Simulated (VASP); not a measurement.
# BaZn (Pm-3m) in VASP: a series of runs

Runs on BaZn. Level: r2SCAN. Tasks: single point, relaxation of cell and atoms.

Everything below comes from runs of VASP 6.6.1. Logs are shortened: lines on timing, memory, paths and dates and some standing lists are left out, and cuts for length are marked.

### Step 1. The cell of the first run

It takes space group Pm-3m (No. 221, cubic). Conventional cell: a = 3.913 Å, b = 3.913 Å, c = 3.913 Å, α = 90.00°, β = 90.00°, γ = 90.00°. Within 4.5 Å of Ba (site symmetry m-3m) lie 8 Zn at 3.39 Å and 6 Ba at 3.91 Å. Zn (site symmetry m-3m) has 8 Ba at 3.39 Å and 6 Zn at 3.91 Å within 4.5 Å.

### Step 2. Single point, r2SCAN

File POSCAR:

```
BaZn
1.0
    3.9127378042      0.0000000000      0.0000000000
    0.0000000000      3.9127378042      0.0000000000
    0.0000000000      0.0000000000      3.9127378042
Ba Zn
1 1
Direct
    0.0000000000      0.0000000000      0.0000000000
    0.5000000000      0.5000000000      0.5000000000
```

File INCAR.step1:

```
SYSTEM = BaZn
ALGO = Normal
EDIFF = 1E-4
ENCUT = 520
GGA = PE
ISMEAR = -1
LASPH = .True.
LCHARG = .False.
LREAL = .False.
LWAVE = .True.
NBANDS = 18
NELM = 60
PREC = Accurate
SIGMA = 0.1
```

File INCAR.step2:

```
SYSTEM = BaZn
ALGO = Normal
EDIFF = 1E-6
ENCUT = 520
ISIF = 2
ISMEAR = -1
ISTART = 1
LASPH = .True.
LCHARG = .True.
LELF = .True.
LMIXTAU = .True.
LREAL = .False.
LVHAR = .True.
LWAVE = .False.
METAGGA = R2SCAN
NBANDS = 18
NELM = 60
PREC = Accurate
SIGMA = 0.1
```

File KPOINTS:

```
k-points
0
Gamma
  5 5 5
  0 0 0
```

Potentials or basis: VASP PAW PBE potentials, release 64 (Ba_sv, Zn).

Started as:

```console
cat potpaw_PBE.64/Ba_sv/POTCAR potpaw_PBE.64/Zn/POTCAR > POTCAR
cp INCAR.step1 INCAR
mpirun -np 1 vasp_std > vasp.out
cp INCAR.step2 INCAR
mpirun -np 1 vasp_std > vasp.out
```

OUTCAR:

```text
SYSTEM = BaZn
   EDIFF = 1E-6
   ENCUT = 520
   ISIF = 2
   ISMEAR = -1
   ISTART = 1
   LASPH = .True.
   LREAL = .False.
   METAGGA = R2SCAN
   NELM = 60
   PREC = Accurate

 ion  position               nearest neighbor table
   1  0.000  0.000  0.000-   2 3.39   2 3.39   2 3.39   2 3.39   2 3.39   2 3.39   2 3.39   2 3.39

   2  0.500  0.500  0.500-   1 3.39   1 3.39   1 3.39   1 3.39   1 3.39   1 3.39   1 3.39   1 3.39

  LATTYP: Found a simple cubic cell.
 ALAT       =     3.9127378042

  Lattice vectors:

 A1 = (   3.9127378042,   0.0000000000,   0.0000000000)
 A2 = (   0.0000000000,   3.9127378042,   0.0000000000)
 A3 = (   0.0000000000,   0.0000000000,   3.9127378042)

Analysis of symmetry for initial positions (statically):
=====================================================================
 Subroutine PRICEL returns:
 Original cell was already a primitive cell.

 Routine SETGRP: Setting up the symmetry group for a
 simple cubic supercell.

 Subroutine GETGRP returns: Found 48 space group operations
 (whereof 48 operations were pure point group operations)
 out of a pool of 48 trial point group operations.

The static configuration has the point symmetry O_h .

Analysis of symmetry for dynamics (positions and initial velocities):
=====================================================================
 Subroutine PRICEL returns:
 Original cell was already a primitive cell.

 Routine SETGRP: Setting up the symmetry group for a
 simple cubic supercell.

 Subroutine GETGRP returns: Found 48 space group operations
 (whereof 48 operations were pure point group operations)
 out of a pool of 48 trial point group operations.

The dynamic configuration has the point symmetry O_h .

 Subroutine INISYM returns: Found 48 space group operations
 (whereof 48 operations are pure point group operations),
 and found     1 'primitive' translations

----------------------------------------------------------------------------------------

                                     Primitive cell

  volume of cell :      59.9021

  direct lattice vectors                    reciprocal lattice vectors
     3.912737804  0.000000000  0.000000000     0.255575520  0.000000000  0.000000000
     0.000000000  3.912737804  0.000000000     0.000000000  0.255575520  0.000000000
     0.000000000  0.000000000  3.912737804     0.000000000  0.000000000  0.255575520

  length of vectors
     3.912737804  3.912737804  3.912737804     0.255575520  0.255575520  0.255575520

  position of ions in fractional coordinates (direct lattice)
     0.000000000  0.000000000  0.000000000
     0.500000000  0.500000000  0.500000000

  ion indices of the primitive-cell ions
   primitive index   ion index
                 1           1
                 2           2

----------------------------------------------------------------------------------------

 KPOINTS: k-points

Automatic generation of k-mesh.
 Grid dimensions read from file:
 generate k-points for:    5    5    5

 Generating k-lattice:

  Cartesian coordinates                     Fractional coordinates (reciprocal lattice)
     0.051115104  0.000000000  0.000000000     0.200000000  0.000000000  0.000000000
     0.000000000  0.051115104  0.000000000     0.000000000  0.200000000  0.000000000
     0.000000000  0.000000000  0.051115104     0.000000000  0.000000000  0.200000000

  Length of vectors
     0.051115104  0.051115104  0.051115104

  Shift w.r.t. Gamma in fractional coordinates (k-lattice)
     0.000000000  0.000000000  0.000000000

 Subroutine IBZKPT returns following result:
 ===========================================

 Found     10 irreducible k-points:

 Following reciprocal coordinates:
            Coordinates               Weight
  0.000000  0.000000  0.000000      1.000000
  0.200000  0.000000  0.000000      6.000000
  0.400000  0.000000  0.000000      6.000000
  0.200000  0.200000  0.000000     12.000000
  0.400000  0.200000  0.000000     24.000000
  0.400000  0.400000  0.000000     12.000000
  0.200000  0.200000  0.200000      8.000000
[... 48 lines left out ...]
      2     -11.7523      2.00000
      3     -10.8155      2.00000
      4     -10.8155      2.00000
      5      -4.6803      2.00000
      6      -4.5876      2.00000
[... 10 lines left out ...]
     17       9.4658      0.00000
     18      11.9658      0.00000

 k-point     4 :       0.2000    0.2000    0.0000
  band No.  band energies     occupation
      1     -26.3528      2.00000
      2     -11.2363      2.00000
      3     -11.1617      2.00000
      4     -10.8327      2.00000
      5      -4.6736      2.00000
      6      -4.6319      2.00000
[... 10 lines left out ...]
     17       8.9958      0.00000
     18      11.2571      0.00000

 k-point     5 :       0.4000    0.2000    0.0000
  band No.  band energies     occupation
      1     -26.3106      2.00000
      2     -11.6848      2.00000
      3     -11.1199      2.00000
      4     -10.7827      2.00000
      5      -4.6629      2.00000
      6      -4.6168      2.00000
[... 10 lines left out ...]
     17       9.8927      0.00000
     18      10.9758      0.00000

 k-point     6 :       0.4000    0.4000    0.0000
  band No.  band energies     occupation
      1     -26.2702      2.00000
      2     -11.5814      2.00000
      3     -11.5564      2.00000
      4     -10.7287      2.00000
      5      -4.6627      2.00000
      6      -4.6557      2.00000
[... 10 lines left out ...]
     17       9.2768      0.00000
     18       9.5485      0.00000

 k-point     7 :       0.2000    0.2000    0.2000
  band No.  band energies     occupation
      1     -26.3276      2.00000
      2     -11.2129      2.00000
      3     -11.1257      2.00000
      4     -11.1257      2.00000
      5      -4.6343      2.00000
      6      -4.6343      2.00000
[... 10 lines left out ...]
     17      10.1583      0.00000
     18      10.1583      0.00000

 k-point     8 :       0.4000    0.2000    0.2000
  band No.  band energies     occupation
      1     -26.2863      2.00000
      2     -11.6245      2.00000
      3     -11.0962      2.00000
      4     -11.0662      2.00000
      5      -4.6412      2.00000
      6      -4.6316      2.00000
[... 10 lines left out ...]
     17       9.9167      0.00000
     18      11.8440      0.00000

 k-point     9 :       0.4000    0.4000    0.2000
  band No.  band energies     occupation
      1     -26.2463      2.00000
      2     -11.5320      2.00000
      3     -11.5120      2.00000
      4     -11.0170      2.00000
      5      -4.6471      2.00000
      6      -4.6206      2.00000
[... 10 lines left out ...]
     17      10.2816      0.00000
     18      11.7568      0.00000

 k-point    10 :       0.4000    0.4000    0.4000
  band No.  band energies     occupation
      1     -26.2072      2.00000
      2     -11.4543      2.00000
      3     -11.4383      2.00000
      4     -11.4383      2.00000
      5      -4.6154      2.00000
      6      -4.5868      2.00000
[... 10 lines left out ...]
     17      11.9134      0.00000
     18      11.9134      0.00000

------------------------ aborting loop because EDIFF is reached ----------------------------------------

  FORCE on cell =-STRESS in cart. coord.  units (eV):
  Direction    XX          YY          ZZ          XY          YZ          ZX
  --------------------------------------------------------------------------------------
  -------------------------------------------------------------------------------------
  Total        1.6858260      1.6858260      1.6858260      0.0000000      0.0000000     -0.0000000
  in kB       45.0900877     45.0900877     45.0900877      0.0000000      0.0000000     -0.0000000
  external PRESSURE =      45.0900877 kB  Pullay stress =       0.0000000 kB

 VOLUME and BASIS-vectors are now :
 -----------------------------------------------------------------------------
  energy-cutoff  :      520.00
  volume of cell :       59.90
      direct lattice vectors                 reciprocal lattice vectors
     3.912737804  0.000000000  0.000000000     0.255575520  0.000000000  0.000000000
     0.000000000  3.912737804  0.000000000     0.000000000  0.255575520  0.000000000
     0.000000000  0.000000000  3.912737804     0.000000000  0.000000000  0.255575520

 POSITION                                       TOTAL-FORCE (eV/Angst)
 -----------------------------------------------------------------------------------
      0.00000      0.00000      0.00000         0.000000      0.000000      0.000000
      1.95637      1.95637      1.95637         0.000000      0.000000      0.000000
 -----------------------------------------------------------------------------------
    total drift:                                0.000000      0.000000      0.000000

  FREE ENERGIE OF THE ION-ELECTRON SYSTEM (eV)
  ---------------------------------------------------
  free  energy   TOTEN  =       -35.5221273016 eV

  energy  without entropy=      -35.4701029751  energy(sigma->0) =      -35.49611514
```

It took 85 s on 1 thread of Intel Xeon 8259CL, shared host; peak memory 0.17 GiB.

What came out:

```yaml
Free_energy: -35.5221 eV
Pressure: 4.5 GPa
Band_gap_on_the_k_mesh: zero (bands 11 and 12 overlap by 2.03 eV)
```

Levels at points of the mesh, in eV from the Fermi level:
```tsv
k point	band 8	band 9	band 10	band 11	band 12	band 13	band 14	band 15
(0.00, 0.00, 0.00)	-7.42	-7.42	-5.93	0.58	0.58	4.42	4.42	4.42
```

Caveat: the cell stands under pressure; the PAW data sets were made with another functional, which shifts forces and pressure a little; spin-orbit coupling is left out, which moves the levels of the heavy elements.

### Step 3. Single point, r2SCAN

This run uses another cell than the first one, of 31.75 Å³/atom.

File POSCAR:

```
BaZn
1.0
    3.9894662848      0.0000000000      0.0000000000
    0.0000000000      3.9894662848      0.0000000000
    0.0000000000      0.0000000000      3.9894662848
Ba Zn
1 1
Direct
    0.0000000000      0.0000000000      0.0000000000
    0.5000000000      0.5000000000      0.5000000000
```

File INCAR.step1:

```
  PREC = Accurate
  ENCUT = 520
  ISMEAR = -1
  SIGMA = 0.1
  LREAL = False
  LASPH = True
  NELM = 80
  NBANDS = 18
  GGA = PE
  ALGO = Normal
  EDIFF = 1E-4
  LWAVE = True
  LCHARG = False
```

File INCAR.step2:

```
  PREC = Accurate
  ENCUT = 520
  EDIFF = 1E-6
  ISMEAR = -1
  SIGMA = 0.1
  LREAL = False
  LASPH = True
  NELM = 80
  ALGO = Normal
  ISIF = 2
  LWAVE = False
  LCHARG = False
  METAGGA = R2SCAN
  LMIXTAU = True
  NBANDS = 18
  ISTART = 1
```

File KPOINTS:

```
Automatic mesh
0
Gamma
  5 5 5
```

Potentials or basis: VASP PAW PBE potentials, release 64 (Ba_sv, Zn).

Started as:

```console
cat potpaw_PBE.64/Ba_sv/POTCAR potpaw_PBE.64/Zn/POTCAR > POTCAR
cp INCAR.step1 INCAR
mpirun -np 1 vasp_std > vasp.out
cp INCAR.step2 INCAR
mpirun -np 1 vasp_std > vasp.out
```

Run time: 84 s. Hardware: 1 thread of Intel Xeon 8259CL, shared host; peak memory 0.17 GiB.

The run converged. Its results:

```yaml
Free_energy: -35.5990 eV
Pressure: 2.5 GPa
Band_gap_on_the_k_mesh: zero (bands 11 and 12 overlap by 1.87 eV)
```

Levels at points of the mesh, in eV from the Fermi level:
| k point | band 8 | band 9 | band 10 | band 11 | band 12 | band 13 | band 14 | band 15 |
| --- | --- | --- | --- | --- | --- | --- | --- | --- |
| (0.00, 0.00, 0.00) | -7.36 | -7.36 | -5.81 | 0.63 | 0.63 | 4.19 | 4.19 | 4.19 |

Caveat: the PAW data sets were made with another functional, which shifts forces and pressure a little; spin-orbit coupling is left out, which moves the levels of the heavy elements.

### Step 4. Single point, r2SCAN

This run uses another cell than the first one, of 34.28 Å³/atom.

File POSCAR:

```
BaZn
1.0
    4.0929899827      0.0000000000      0.0000000000
    0.0000000000      4.0929899827      0.0000000000
    0.0000000000      0.0000000000      4.0929899827
Ba Zn
1 1
Direct
    0.0000000000      0.0000000000      0.0000000000
    0.5000000000      0.5000000000      0.5000000000
```

File INCAR.step1:

```
SYSTEM = BaZn
PREC     = Accurate       ! precision mode
ENCUT    = 520            ! plane-wave cutoff, eV
ISMEAR   = -1             ! smearing method
SIGMA    = 0.1            ! smearing width, eV
LREAL    = .False.        ! projectors in reciprocal space
LASPH    = .True.         ! aspherical terms in the spheres
NELM     = 100            ! most SCF steps
NBANDS   = 18             ! bands
GGA      = PE             ! functional
ALGO     = Normal         ! electronic algorithm
EDIFF    = 1E-4           ! SCF threshold, eV
LWAVE    = .True.         ! write WAVECAR
LCHARG   = .False.        ! write CHGCAR
```

File INCAR.step2:

```
SYSTEM = BaZn
PREC     = Accurate       ! precision mode
ENCUT    = 520            ! plane-wave cutoff, eV
EDIFF    = 1E-7           ! SCF threshold, eV
ISMEAR   = -1             ! smearing method
SIGMA    = 0.1            ! smearing width, eV
LREAL    = .False.        ! projectors in reciprocal space
LASPH    = .True.         ! aspherical terms in the spheres
NELM     = 100            ! most SCF steps
ALGO     = Normal         ! electronic algorithm
ISIF     = 2              ! what is computed and relaxed
LWAVE    = .False.        ! write WAVECAR
LCHARG   = .False.        ! write CHGCAR
METAGGA  = R2SCAN         ! meta-GGA
LMIXTAU  = .True.       
NBANDS   = 18             ! bands
ISTART   = 1
```

File KPOINTS:

```
regular mesh
0
Gamma
  5 5 5
  0 0 0
```

Started as:

```console
cat potpaw_PBE.64/Ba_sv/POTCAR potpaw_PBE.64/Zn/POTCAR > POTCAR
cp INCAR.step1 INCAR
mpirun -np 1 vasp_std > vasp.out
cp INCAR.step2 INCAR
mpirun -np 1 vasp_std > vasp.out
```

Run time: 93 s. Hardware: 1 thread of Intel Xeon 8259CL, shared host; peak memory 0.17 GiB.

It converged, with:

| Quantity | Value |
| --- | --- |
| Free energy | -35.6406 eV |
| Pressure | 0.3 GPa |
| Band gap on the k mesh | zero (bands 11 and 12 overlap by 1.72 eV) |

Levels at points of the mesh, in eV from the Fermi level:
| k point | band 7 | band 8 | band 9 | band 10 | band 11 | band 12 | band 13 | band 14 | band 15 | band 16 |
| --- | --- | --- | --- | --- | --- | --- | --- | --- | --- | --- |
| (0.00, 0.00, 0.00) | -7.30 | -7.30 | -7.30 | -5.65 | 0.68 | 0.68 | 3.92 | 3.92 | 3.92 | 5.16 |

Caveat: the PAW data sets were made with another functional, which shifts forces and pressure a little; spin-orbit coupling is left out, which moves the levels of the heavy elements.

### Step 5. Relaxation of cell and atoms, r2SCAN

This run uses another cell than the first one, of 33.92 Å³/atom.

File POSCAR:

```
BaZn
1.0
    4.0785130000      0.0000000000      0.0000000000
    0.0000000000      4.0785130000      0.0000000000
    0.0000000000      0.0000000000      4.0785130000
Ba Zn
1 1
Direct
    0.0000000000      0.0000000000      0.0000000000
    0.5000000000      0.5000000000      0.5000000000
```

File INCAR.step1:

```
PREC     = Accurate       # precision mode
ENCUT    = 600            # plane-wave cutoff, eV
ISMEAR   = -1             # smearing method
SIGMA    = 0.1            # smearing width, eV
LREAL    = F              # projectors in reciprocal space
LASPH    = T              # aspherical terms in the spheres
NELM     = 80             # most SCF steps
GGA      = PE             # functional
ALGO     = Normal         # electronic algorithm
EDIFF    = 1E-4           # SCF threshold, eV
LWAVE    = T              # write WAVECAR
LCHARG   = F              # write CHGCAR
```

File INCAR.step2:

```
PREC     = Accurate       # precision mode
ENCUT    = 600            # plane-wave cutoff, eV
EDIFF    = 1E-7           # SCF threshold, eV
ISMEAR   = -1             # smearing method
SIGMA    = 0.1            # smearing width, eV
LREAL    = F              # projectors in reciprocal space
LASPH    = T              # aspherical terms in the spheres
NELM     = 80             # most SCF steps
ALGO     = Normal         # electronic algorithm
ISIF     = 3              # what is computed and relaxed
LWAVE    = F              # write WAVECAR
LCHARG   = F              # write CHGCAR
METAGGA  = R2SCAN         # meta-GGA
LMIXTAU  = T            
IBRION   = 2              # ionic algorithm
NSW      = 80             # ionic steps
EDIFFG   = -0.01          # ionic threshold
ISTART   = 1
```

File KPOINTS:

```
Automatic mesh
0
Gamma
  5 5 5
```

Started as:

```console
cat potpaw_PBE.64/Ba_sv/POTCAR potpaw_PBE.64/Zn/POTCAR > POTCAR
cp INCAR.step1 INCAR
mpirun -np 1 vasp_std > vasp.out
cp INCAR.step2 INCAR
mpirun -np 1 vasp_std > vasp.out
```

It took 6.2 min on 1 thread of Intel Xeon 8259CL, shared host; peak memory 0.23 GiB.

It converged, with:

```yaml
Free_energy: -35.6421 eV
Relaxed_volume: 34.64 Å³/atom
Relaxed_cell: a = 4.107 Å, b = 4.107 Å, c = 4.107 Å, α = 90.00°, β = 90.00°, γ = 90.00°
Space_group_after_relaxing_to_0.1_Å: Pm-3m (No. 221)
Energy_gained_by_relaxing: 1.1 meV/atom
Ionic_steps: 4
Pressure_after_relaxing: 0.0 GPa
Band_gap_on_the_k_mesh: zero (bands 11 and 12 overlap by 1.71 eV)
```

Step by step:
```csv
step,energy change (eV),largest force (eV/Å),pressure (GPa),volume (Å³)
1,0.0000,0.0000,0.52,67.84
2,-0.0021,0.0000,0.13,68.92
3,-0.0021,0.0000,-0.08,69.51
4,-0.0022,0.0000,0.00,69.29
```

Final structure:
```yaml
crystal:
  lattice:
    - [4.10726, 0.00000, 0.00000]
    - [0.00000, 4.10726, 0.00000]
    - [0.00000, 0.00000, 4.10726]
  atoms:
    - { symbol: Ba, position: [0.00000, 0.00000, 0.00000] }
    - { symbol: Zn, position: [0.50000, 0.50000, 0.50000] }
```

Levels at points of the mesh, in eV from the Fermi level:
| k point | band 9 | band 10 | band 11 | band 12 | band 13 | band 14 |
| --- | --- | --- | --- | --- | --- | --- |
| (0.00, 0.00, 0.00) | -7.29 | -5.63 | 0.69 | 0.69 | 3.88 | 3.88 |

Caveat: the PAW data sets were made with another functional, which shifts forces and pressure a little; spin-orbit coupling is left out, which moves the levels of the heavy elements.

### Step 6. The runs side by side

```csv
task,cell,cutoff (eV),gap on the mesh (eV),pressure (GPa)
single point,"a = 3.913 Å, 2 atoms",520,none,4.5
single point,"a = 3.989 Å, 2 atoms",520,none,2.5
single point,"a = 4.093 Å, 2 atoms",520,none,0.3
relaxation of cell and atoms,"relaxed from a = 4.079 Å, 2 atoms",600,none,0.0
```

Alike in all rows: level r2SCAN; potentials or basis VASP PAW PBE potentials, release 64 (Ba_sv, Zn); no spin polarisation; k mesh 5 × 5 × 5; smearing fermi-dirac 0.1 eV.

Caveats: the PAW data sets were made with another functional, which shifts forces and pressure a little; spin-orbit coupling is left out, which moves the levels of the heavy elements; the cell stands under pressure (at least some runs).

Absolute energies hang on the potentials; compare differences alone.
